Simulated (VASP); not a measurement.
# Hf3Ti: structure and properties in VASP, part 4 of 6

Wanted: the relaxed cell of Hf3Ti and its properties. The cell is invented: other elements were put on sites of a known structure type. It may not be a known or stable phase.

VASP 6.6.1, plane waves and PAW; the level of theory is named at each step.

Still holding for the runs below: The k-mesh is coarse for a metal.

So far. Step 3 (Full relaxation (PBEsol)): It ends with a largest force of 0.004 eV/Å and a pressure of 0.02 GPa. Step 4 (Density, ELF and potential (PBEsol)): In this run the pressure is 0.07 GPa, small enough to go on. The relaxed cell has a = 3.101, c = 9.802 Å (conventional setting).

## 5. Band structure (PBEsol)

Level of this step: PBEsol; plane waves and PAW (Hf_pv, Ti_sv); invented cell (VASP).

The mesh alone shows little of the dispersion and can miss band extrema, so KPOINTS_OPT adds a path through the symmetry points after the self-consistent cycle.

The input, INCAR:

```
SYSTEM = Hf3Ti
PREC = Accurate
ENCUT = 400
EDIFF = 1E-06
NELM = 100
ISMEAR = 1
SIGMA = 0.2
LREAL = .FALSE.
ALGO = Normal
GGA = PS
NBANDS = 35
LORBIT = 11
LWAVE = .FALSE.
LCHARG = .FALSE.
KPAR = 2
```

The input, POSCAR:

```
Hf3Ti
1.0
    3.1007638671      0.0000000000      0.0000000000
   -1.5503819285      2.6853402810      0.0000000000
    0.0000000000      0.0000000000      9.8015148450
Hf Ti
3 1
Direct
    0.3333333300      0.6666666700      0.5000000000
    0.0000000000      0.0000000000      0.7596028180
    0.0000000000      0.0000000000      0.2403971820
    0.3333333300      0.6666666700      0.0000000000
```

The input, KPOINTS:

```
Automatic mesh
0
Gamma
7 7 2
0 0 0
```

The input, KPOINTS_OPT:

```
Line mode
16
Line-mode
Reciprocal
  0.00000000   0.00000000   0.00000000 GAMMA
  0.50000000   0.00000000   0.00000000 M

  0.50000000   0.00000000   0.00000000 M
  0.33333333   0.33333333   0.00000000 K

  0.33333333   0.33333333   0.00000000 K
  0.00000000   0.00000000   0.00000000 GAMMA

  0.00000000   0.00000000   0.00000000 GAMMA
  0.00000000   0.00000000   0.50000000 A

  0.00000000   0.00000000   0.50000000 A
  0.50000000   0.00000000   0.50000000 L

  0.50000000   0.00000000   0.50000000 L
  0.33333333   0.33333333   0.50000000 H

  0.33333333   0.33333333   0.50000000 H
  0.00000000   0.00000000   0.50000000 A

  0.50000000   0.00000000   0.50000000 L
  0.50000000   0.00000000   0.00000000 M

  0.33333333   0.33333333   0.00000000 K
  0.33333333   0.33333333   0.50000000 H
```

Potentials, in the order of the species: Hf_pv and Ti_sv (PBE family, release 64).

On the command line:

```console
mpirun -np 2 vasp_std
```

The log of the run:

```text
[... set-up lines as in an earlier step ...]
 entering main loop
       N       E                     dE             d eps       ncg     rms          rms(c)
DAV:   1     0.267011288738E+03    0.26701E+03   -0.18874E+04  1120   0.105E+03
DAV:   2    -0.176211482994E+02   -0.28463E+03   -0.27215E+03  1214   0.319E+02
DAV:   3    -0.408621376794E+02   -0.23241E+02   -0.22353E+02  1796   0.718E+01
DAV:   4    -0.424828607414E+02   -0.16207E+01   -0.16100E+01  1498   0.143E+01
DAV:   5    -0.425390487587E+02   -0.56188E-01   -0.56165E-01  1538   0.226E+00    0.903E+01
DAV:   6    -0.437138643580E+02   -0.11748E+01   -0.17859E+01  1543   0.291E+01    0.271E+01
DAV:   7    -0.654982224103E+02   -0.21784E+02   -0.32634E+02  1651   0.702E+01    0.657E+01
DAV:   8    -0.550013201034E+02    0.10497E+02   -0.43837E+01  1258   0.149E+01    0.480E+01
DAV:   9    -0.473619486904E+02    0.76394E+01   -0.68377E+00  1692   0.102E+01    0.318E+01
DAV:  10    -0.421167175949E+02    0.52452E+01   -0.59516E+00  1769   0.941E+00    0.169E+01
DAV:  11    -0.406531994197E+02    0.14635E+01   -0.10642E+00  1796   0.967E+00    0.133E+01
DAV:  12    -0.403257076901E+02    0.32749E+00   -0.18842E-01  1545   0.294E+00    0.108E+01
DAV:  13    -0.401384483427E+02    0.18726E+00   -0.53923E-02  1722   0.143E+00    0.927E+00
DAV:  14    -0.396959922583E+02    0.44246E+00   -0.10213E+00  1502   0.670E+00    0.167E+00
DAV:  15    -0.397053602510E+02   -0.93680E-02   -0.92434E-02  1615   0.122E+00    0.146E+00
DAV:  16    -0.396994855669E+02    0.58747E-02   -0.12280E-02  1328   0.578E-01    0.116E+00
DAV:  17    -0.397216381065E+02   -0.22153E-01   -0.55419E-02  1487   0.107E+00    0.216E+00
DAV:  18    -0.396980565231E+02    0.23582E-01   -0.10635E-01  1388   0.150E+00    0.855E-01
DAV:  19    -0.396982148917E+02   -0.15837E-03   -0.53383E-03  1326   0.310E-01    0.313E-01
DAV:  20    -0.396980701288E+02    0.14476E-03   -0.19973E-04  1358   0.787E-02    0.296E-01
DAV:  21    -0.396979247867E+02    0.14534E-03   -0.16523E-04  1490   0.581E-02    0.340E-01
DAV:  22    -0.396978281168E+02    0.96670E-04   -0.43908E-04  1447   0.796E-02    0.212E-01
DAV:  23    -0.396978155073E+02    0.12609E-04   -0.45041E-05  1514   0.421E-02    0.147E-01
DAV:  24    -0.396978500224E+02   -0.34515E-04   -0.10303E-04  1452   0.546E-02    0.170E-01
DAV:  25    -0.396978623937E+02   -0.12371E-04   -0.11398E-05  1712   0.168E-02    0.156E-01
DAV:  26    -0.396978123855E+02    0.50008E-04   -0.21419E-04  1397   0.750E-02    0.194E-02
DAV:  27    -0.396978122604E+02    0.12513E-06   -0.13134E-05  1291   0.213E-02    0.973E-03
DAV:  28    -0.396978123997E+02   -0.13932E-06   -0.29603E-07   649   0.296E-03
   1 F= -.39697812E+02 E0= -.39698711E+02  d E =0.269628E-02
 Start KPOINTS_OPT (optional k-point list driver)
k-point batch [1-16\144]
       N       E                     dE             ncg
DAV:   1    -0.547250620454E+04   -0.16427E+05     1128
DAV:   2    -0.100321795390E+05   -0.45597E+04     1256
DAV:   3    -0.104226732061E+05   -0.39049E+03     1806
DAV:   4    -0.104442889339E+05   -0.21616E+02     1405
DAV:   5    -0.104450457729E+05   -0.75684E+00     1583
DAV:   6    -0.104450614300E+05   -0.15657E-01     1519
DAV:   7    -0.104450619714E+05   -0.54139E-03     1631
DAV:   8    -0.104450619823E+05   -0.10980E-04     1257
DAV:   9    -0.104450619829E+05   -0.58473E-06      962
[...]
k-point batch [129-144\144]
       N       E                     dE             ncg
DAV:   1    -0.538447674690E+04   -0.30553E+05     1128
DAV:   2    -0.993237479779E+04   -0.45479E+04     1239
DAV:   3    -0.102976810157E+05   -0.36531E+03     1673
DAV:   4    -0.103227311145E+05   -0.25050E+02     1544
DAV:   5    -0.103238334809E+05   -0.11024E+01     1552
DAV:   6    -0.103238574171E+05   -0.23936E-01     1624
DAV:   7    -0.103238581732E+05   -0.75611E-03     1568
DAV:   8    -0.103238582049E+05   -0.31685E-04     1421
DAV:   9    -0.103238582051E+05   -0.16364E-06     1032
```

The job ended after 45 s (2 MPI ranks of Intel Xeon 6975P-C (Granite Rapids), shared host; peak memory 0.37 GiB).

OUTCAR, selected parts (step 5):

```text
   k-points           NKPTS =     16   k-points in BZ     NKDIM =     16   number of bands    NBANDS=     35

   NELECT =      42.0000    total number of electrons

 E-fermi :   5.7950

 k-point     1 :       0.0000    0.0000    0.0000
  band No.  band energies     occupation
    ...
     15       0.1639      2.00000
     16       0.7688      2.00000
     17       2.3493      2.00000
     18       5.7628      1.26893
     19       5.8407      0.62420
     20       6.3383     -0.00083
     21       6.3383     -0.00083
     22       6.5695     -0.00000
     23       6.5695     -0.00000
     24       6.6823     -0.00000
    ...

  Total       -0.0343251     -0.0343251     -0.0112786     -0.0000000     -0.0000000      0.0000000
  in kB       -0.6738477     -0.6738477     -0.2214145     -0.0000000     -0.0000000      0.0000000
  external PRESSURE =      -0.5230366 kB  Pullay stress =       0.0000000 kB

 POSITION                                       TOTAL-FORCE (eV/Angst)
 -----------------------------------------------------------------------------------
     -0.00000      1.79023      4.90076        -0.000000      0.000000      0.000000
      0.00000      0.00000      7.44526         0.000000     -0.000000      0.001783
      0.00000      0.00000      2.35626         0.000000     -0.000000     -0.001783
     -0.00000      1.79023      0.00000        -0.000000      0.000000      0.000000
 -----------------------------------------------------------------------------------
    total drift:                                0.000034     -0.000020     -0.000000

  FREE ENERGIE OF THE ION-ELECTRON SYSTEM (eV)
  ---------------------------------------------------
  free  energy   TOTEN  =       -39.6978123997 eV

  energy  without entropy=      -39.7005086822  energy(sigma->0) =      -39.69871116

[... 7 parts as in an earlier step ...]

[... 9 further parts left out ...]
```

Spin-orbit coupling is off here; with elements this heavy it splits and shifts levels by tenths of an eV or more.

This step gave:

```
SCF cycles : 28
bands      : 35
pressure   : -0.05230 GPa
```

Electronic bands along the path, in eV, zero at the Fermi level; # counts the bands kept:

| point | #5 | #6 | #7 | #8 | #9 | #10 | #11 | #12 |
| --- | --- | --- | --- | --- | --- | --- | --- | --- |
| Γ | -0.03 | 0.05 | 0.54 | 0.54 | 0.77 | 0.77 | 0.89 | 1.17 |
| 0.47 of the way | -0.98 | -0.74 | -0.68 | -0.54 | 0.37 | 0.54 | 0.76 | 0.93 |
| M | -2.30 | -1.09 | -1.06 | -0.71 | 0.45 | 0.74 | 1.08 | 1.49 |
| 0.47 of the way | -2.21 | -1.07 | -0.84 | -0.78 | 0.11 | 0.14 | 0.38 | 0.61 |
| K | -1.62 | -1.60 | -1.46 | -1.40 | -0.24 | -0.17 | 0.23 | 0.24 |
| 0.53 of the way | -1.21 | -0.96 | -0.79 | -0.77 | 0.15 | 0.29 | 0.66 | 0.67 |
| Γ | -0.03 | 0.05 | 0.54 | 0.54 | 0.77 | 0.77 | 0.89 | 1.17 |
| 0.53 of the way | -0.14 | 0.33 | 0.53 | 0.53 | 0.68 | 0.75 | 0.75 | 1.07 |
| A | -0.08 | 0.28 | 0.53 | 0.53 | 0.73 | 0.73 | 0.80 | 0.83 |
| 0.53 of the way | -1.53 | -1.35 | -0.54 | -0.48 | 0.27 | 0.40 | 0.88 | 1.07 |
| L | -1.48 | -1.46 | -1.33 | -1.10 | 0.61 | 0.99 | 1.17 | 1.38 |
| 0.53 of the way | -1.47 | -1.36 | -1.28 | -1.20 | -0.03 | 0.13 | 0.51 | 0.65 |
| H | -1.60 | -1.58 | -1.48 | -1.35 | -0.08 | -0.02 | 0.02 | 0.03 |
| 0.47 of the way | -1.46 | -1.42 | -1.02 | -0.94 | 0.24 | 0.36 | 0.76 | 0.83 |
| A | -0.08 | 0.28 | 0.53 | 0.53 | 0.73 | 0.73 | 0.80 | 0.83 |
| jump to L | -1.48 | -1.46 | -1.33 | -1.10 | 0.61 | 0.99 | 1.17 | 1.38 |
| 0.47 of the way | -1.94 | -1.36 | -0.98 | -0.97 | 0.53 | 0.93 | 1.04 | 1.39 |
| M | -2.30 | -1.09 | -1.06 | -0.71 | 0.45 | 0.74 | 1.08 | 1.49 |
| jump to K | -1.62 | -1.60 | -1.46 | -1.40 | -0.24 | -0.17 | 0.23 | 0.24 |
| 0.47 of the way | -1.63 | -1.60 | -1.48 | -1.37 | -0.19 | -0.13 | 0.17 | 0.17 |
| H | -1.60 | -1.58 | -1.48 | -1.35 | -0.08 | -0.02 | 0.02 | 0.03 |

Of the projections kept (Hf, Ti), the largest for each band there; the rest of the weight can lie on other orbitals:

| point | #5 | #6 | #7 | #8 | #9 | #10 | #11 | #12 |
| --- | --- | --- | --- | --- | --- | --- | --- | --- |
| Γ | Hf 0.58 | Hf 0.99 | Ti 0.89 | Ti 0.89 | Hf 0.56 | Hf 0.56 | Hf 0.84 | Hf 0.61 |
| M | Hf 0.76 | Hf 0.81 | Ti 0.53 | Hf 0.86 | Ti 0.61 | Hf 0.68 | Hf 0.51 | Hf 0.94 |
| K | Hf 0.65 | Hf 0.61 | Hf 0.90 | Hf 0.68 | Hf 0.63 | Hf 0.97 | Ti 0.55 | Hf 0.95 |
| Γ | Hf 0.58 | Hf 0.99 | Ti 0.89 | Ti 0.89 | Hf 0.56 | Hf 0.56 | Hf 0.84 | Hf 0.61 |
| A | Hf 0.79 | Hf 0.90 | Ti 0.85 | Ti 0.85 | Hf 0.59 | Hf 0.59 | Hf 0.96 | Ti 0.60 |
| L | Hf 0.93 | Hf 0.67 | Hf 0.63 | Hf 0.56 | Ti 0.76 | Ti 0.62 | Hf 0.99 | Hf 0.91 |

There is no gap at this level.

## 6. Total and projected DOS (PBEsol)

Here the states are counted by energy and projected on the atoms. The mesh is finer than in the run before.

Changes to INCAR since step 5:

```diff
@@ -5,3 +5,3 @@
 NELM = 100
-ISMEAR = 1
+ISMEAR = -5
 SIGMA = 0.2
@@ -15 +15,2 @@
 KPAR = 2
+NEDOS = 2001
```

POSCAR is that of step 5.

The input, KPOINTS:

```
Automatic mesh
0
Gamma
11 11 3
0 0 0
```

On the command line:

```console
mpirun -np 2 vasp_std
```

The log of the run:

```text
[... set-up lines as in an earlier step ...]
 entering main loop
       N       E                     dE             d eps       ncg     rms          rms(c)
DAV:   1     0.268137797230E+03    0.26814E+03   -0.18767E+04  2248   0.104E+03
DAV:   2    -0.170060119592E+02   -0.28514E+03   -0.27192E+03  2434   0.320E+02
DAV:   3    -0.408454975023E+02   -0.23839E+02   -0.22871E+02  3544   0.726E+01
DAV:   4    -0.424935432248E+02   -0.16480E+01   -0.16357E+01  2997   0.148E+01
DAV:   5    -0.425456973264E+02   -0.52154E-01   -0.52140E-01  3135   0.239E+00    0.898E+01
DAV:   6    -0.440004462921E+02   -0.14547E+01   -0.18653E+01  3154   0.299E+01    0.277E+01
DAV:   7    -0.666982254663E+02   -0.22698E+02   -0.35395E+02  3267   0.740E+01    0.655E+01
DAV:   8    -0.560770482922E+02    0.10621E+02   -0.45107E+01  2553   0.151E+01    0.502E+01
DAV:   9    -0.487078556611E+02    0.73692E+01   -0.67734E+00  3268   0.974E+00    0.327E+01
DAV:  10    -0.426061854103E+02    0.61017E+01   -0.61565E+00  3673   0.980E+00    0.169E+01
DAV:  11    -0.408644732655E+02    0.17417E+01   -0.11889E+00  3615   0.834E+00    0.139E+01
DAV:  12    -0.406821754024E+02    0.18230E+00   -0.13598E-01  2964   0.209E+00    0.125E+01
DAV:  13    -0.404154510386E+02    0.26672E+00   -0.59225E-02  3399   0.204E+00    0.110E+01
DAV:  14    -0.397126226985E+02    0.70283E+00   -0.20439E+00  3036   0.107E+01    0.203E+00
DAV:  15    -0.398104976605E+02   -0.97875E-01   -0.80056E-01  2829   0.469E+00    0.514E+00
DAV:  16    -0.397143465737E+02    0.96151E-01   -0.19554E-01  2894   0.246E+00    0.222E+00
DAV:  17    -0.397180983044E+02   -0.37517E-02   -0.97313E-03  2767   0.388E-01    0.231E+00
DAV:  18    -0.397170808150E+02    0.10175E-02   -0.41194E-04  3062   0.116E-01    0.226E+00
DAV:  19    -0.397144969541E+02    0.25839E-02   -0.12479E-03  3409   0.147E-01    0.180E+00
DAV:  20    -0.397100742181E+02    0.44227E-02   -0.73777E-03  3345   0.422E-01    0.507E-01
DAV:  21    -0.397088239121E+02    0.12503E-02   -0.50466E-03  2998   0.354E-01    0.126E-01
DAV:  22    -0.397088558084E+02   -0.31896E-04   -0.21997E-04  2736   0.772E-02    0.127E-01
DAV:  23    -0.397089464692E+02   -0.90661E-04   -0.19179E-04  3141   0.571E-02    0.196E-01
DAV:  24    -0.397089363323E+02    0.10137E-04   -0.15815E-03  2838   0.207E-01    0.115E-01
DAV:  25    -0.397088854043E+02    0.50928E-04   -0.76563E-05  2738   0.501E-02    0.980E-02
DAV:  26    -0.397088450677E+02    0.40337E-04   -0.72288E-05  2817   0.433E-02    0.748E-02
DAV:  27    -0.397088386157E+02    0.64520E-05   -0.26567E-05  3126   0.246E-02    0.547E-02
DAV:  28    -0.397088432709E+02   -0.46553E-05   -0.26039E-05  3290   0.248E-02    0.481E-02
DAV:  29    -0.397088388141E+02    0.44568E-05   -0.59227E-06  2308   0.134E-02    0.140E-02
DAV:  30    -0.397088381061E+02    0.70800E-06   -0.14038E-06  1390   0.637E-03
   1 F= -.39708838E+02 E0= -.39708838E+02  d E =0.000000E+00
 -----------------------------------------------------------------------------
|                                                                             |
|           W    W    AA    RRRRR   N    N  II  N    N   GGGG   !!!           |
|           W    W   A  A   R    R  NN   N  II  NN   N  G    G  !!!           |
|           W    W  A    A  R    R  N N  N  II  N N  N  G       !!!           |
|           W WW W  AAAAAA  RRRRR   N  N N  II  N  N N  G  GGG   !            |
|           WW  WW  A    A  R   R   N   NN  II  N   NN  G    G                |
|           W    W  A    A  R    R  N    N  II  N    N   GGGG   !!!           |
|                                                                             |
|     Tetrahedron method does not include variations of the Fermi             |
|     occupations, so forces and stress will be inaccurate. We suggest        |
|     using a different smearing scheme ISMEAR = 1 or 2 for metals in         |
|     relaxations.                                                            |
|                                                                             |
 -----------------------------------------------------------------------------
```

It took 29 s on 2 MPI ranks; peak memory 0.37 GiB.

From OUTCAR (step 6):

```text
   k-points           NKPTS =     32   k-points in BZ     NKDIM =     32   number of bands    NBANDS=     35

   NELECT =      42.0000    total number of electrons

 E-fermi :   5.7276

 k-point     1 :       0.0000    0.0000    0.0000
  band No.  band energies     occupation
    ...
     14      -1.5882      2.00000
     15       0.1591      2.00000
     16       0.7751      2.00000
     17       2.3477      2.00000
     18       5.7551      1.94700
     19       5.8373      0.02763
     20       6.3419      0.00000
     21       6.3419      0.00000
     22       6.5633      0.00000
     23       6.5633      0.00000
    ...

  Total       -0.0056293     -0.0056293     -0.3265652     -0.0000000      0.0000000     -0.0000000
  in kB       -0.1105108     -0.1105108     -6.4109040     -0.0000000      0.0000000     -0.0000000
  external PRESSURE =      -2.2106419 kB  Pullay stress =       0.0000000 kB

 POSITION                                       TOTAL-FORCE (eV/Angst)
 -----------------------------------------------------------------------------------
     -0.00000      1.79023      4.90076         0.000000     -0.000000      0.000000
      0.00000      0.00000      7.44526         0.000000      0.000000     -0.014185
      0.00000      0.00000      2.35626         0.000000      0.000000      0.014185
     -0.00000      1.79023      0.00000        -0.000000     -0.000000      0.000000
 -----------------------------------------------------------------------------------
    total drift:                                0.000034     -0.000020     -0.000000

  FREE ENERGIE OF THE ION-ELECTRON SYSTEM (eV)
  ---------------------------------------------------
  free  energy   TOTEN  =       -39.7088381061 eV

  energy  without entropy=      -39.7088381061  energy(sigma->0) =      -39.70883811

[... 6 parts as in an earlier step ...]

[... 10 further parts left out ...]
```

With tetrahedra the forces and stress of a metal are not exact derivatives of the energy.

This step gave:

- SCF cycles: 30
- irreducible k-points: 32
- free energy (TOTEN): -39.71 eV
- Fermi energy: 5.728 eV
- pressure: -0.2211 GPa
- DOS at the Fermi level: 3.041 states/eV/cell

The density of states has structure finer than the step of the table below, so its rows give means over 0.5 eV, whole bins alone (the curve runs from -12.0 to 0.961 eV). Peaks (eV: height): total -2.01: 4.57, -1.30: 6.14, -0.66: 9.31, 0.25: 8.16; Hf d -1.72: 1.72, -1.30: 2.34, -0.66: 3.31, 0.25: 3.13; Ti d -2.01: 0.717, -0.66: 1.76, 0.54: 2.40; Hf p -1.72: 0.409, -0.66: 1.23, 0.25: 0.784; Hf s -3.56: 0.497, 0.82: 0.0955.

States under -12.0 eV and over 1.0 eV are left out. Table of density of states by energy, zero at the Fermi level; means over each step; values in states/eV/cell:

| energy (eV) | total | Hf d | Ti d | Hf p | Hf s | Ti p | Ti s |
| --- | --- | --- | --- | --- | --- | --- | --- |
| -8.0 | 0 | 0 | 0 | 0 | 0 | 0 | 0 |
| -7.5 | 0.00103 | 0 | 0 | 5.5e-6 | 3.9e-4 | 0 | 4.0e-5 |
| -7.0 | 0.167 | 6.2e-5 | 1.4e-4 | 0.00432 | 0.0647 | 5.4e-4 | 0.00462 |
| -6.5 | 0.249 | 0.00114 | 4.0e-4 | 0.0118 | 0.0930 | 0.00106 | 0.00683 |
| -6.0 | 0.380 | 0.00550 | 9.9e-4 | 0.0262 | 0.129 | 0.00250 | 0.0138 |
| -5.5 | 0.554 | 0.0141 | 0.00228 | 0.0469 | 0.178 | 0.00528 | 0.0197 |
| -5.0 | 0.653 | 0.0289 | 0.00504 | 0.0668 | 0.194 | 0.00718 | 0.0224 |
| -4.5 | 0.920 | 0.0777 | 0.0110 | 0.1000 | 0.243 | 0.0106 | 0.0315 |
| -4.0 | 1.38 | 0.196 | 0.0272 | 0.145 | 0.315 | 0.0164 | 0.0411 |
| -3.5 | 2.51 | 0.612 | 0.0897 | 0.195 | 0.427 | 0.0256 | 0.0617 |
| -3.0 | 2.99 | 0.849 | 0.156 | 0.239 | 0.339 | 0.0335 | 0.0977 |
| -2.5 | 3.36 | 1.12 | 0.296 | 0.238 | 0.202 | 0.0401 | 0.0941 |
| -2.0 | 3.74 | 1.35 | 0.503 | 0.284 | 0.108 | 0.0493 | 0.0451 |
| -1.5 | 3.62 | 1.38 | 0.553 | 0.375 | 0.0383 | 0.0527 | 0.0130 |
| -1.0 | 5.88 | 2.13 | 1.03 | 0.702 | 0.0570 | 0.0959 | 0.0183 |
| -0.5 | 4.06 | 1.49 | 0.789 | 0.487 | 0.0222 | 0.0496 | 0.0101 |
| 0.0 | 3.83 | 1.40 | 0.859 | 0.465 | 0.0212 | 0.0553 | 0.00569 |
| 0.5 | 7.48 | 2.76 | 2.06 | 0.683 | 0.0506 | 0.0911 | 0.0144 |

The finer mesh and the other smearing move the Fermi level by -0.07 eV from the 7×7×2 run, one measure of the sampling error in the zero of the bands above. Of the states within 0.3 eV of the Fermi level, the largest shares in the PAW spheres are Hf d 37 %, Ti d 23 % and Hf p 12 %. The rest lies in smaller channels or between the spheres.

(Continued in part 5 of 6.)

[Lines on the potential files, build, host, timing and source positions are cut from VASP's logs without a mark.]

[Logs are printed without paths, hosts, clocks, repeated set-up lines and the standing remarks that a program may print on its own settings, such as how far it seeks lower states.]

[Hosts, paths, dates, database ids (printed as entryN), source tags and the programs' standing remarks are cut or masked in the printed files.]

[A measured line is paired with the nearest computed mode of its activity, which favours agreement.]

[In band tables of VASP the shares of atoms and orbitals are scaled to a sum of 1 inside the atoms' spheres.]
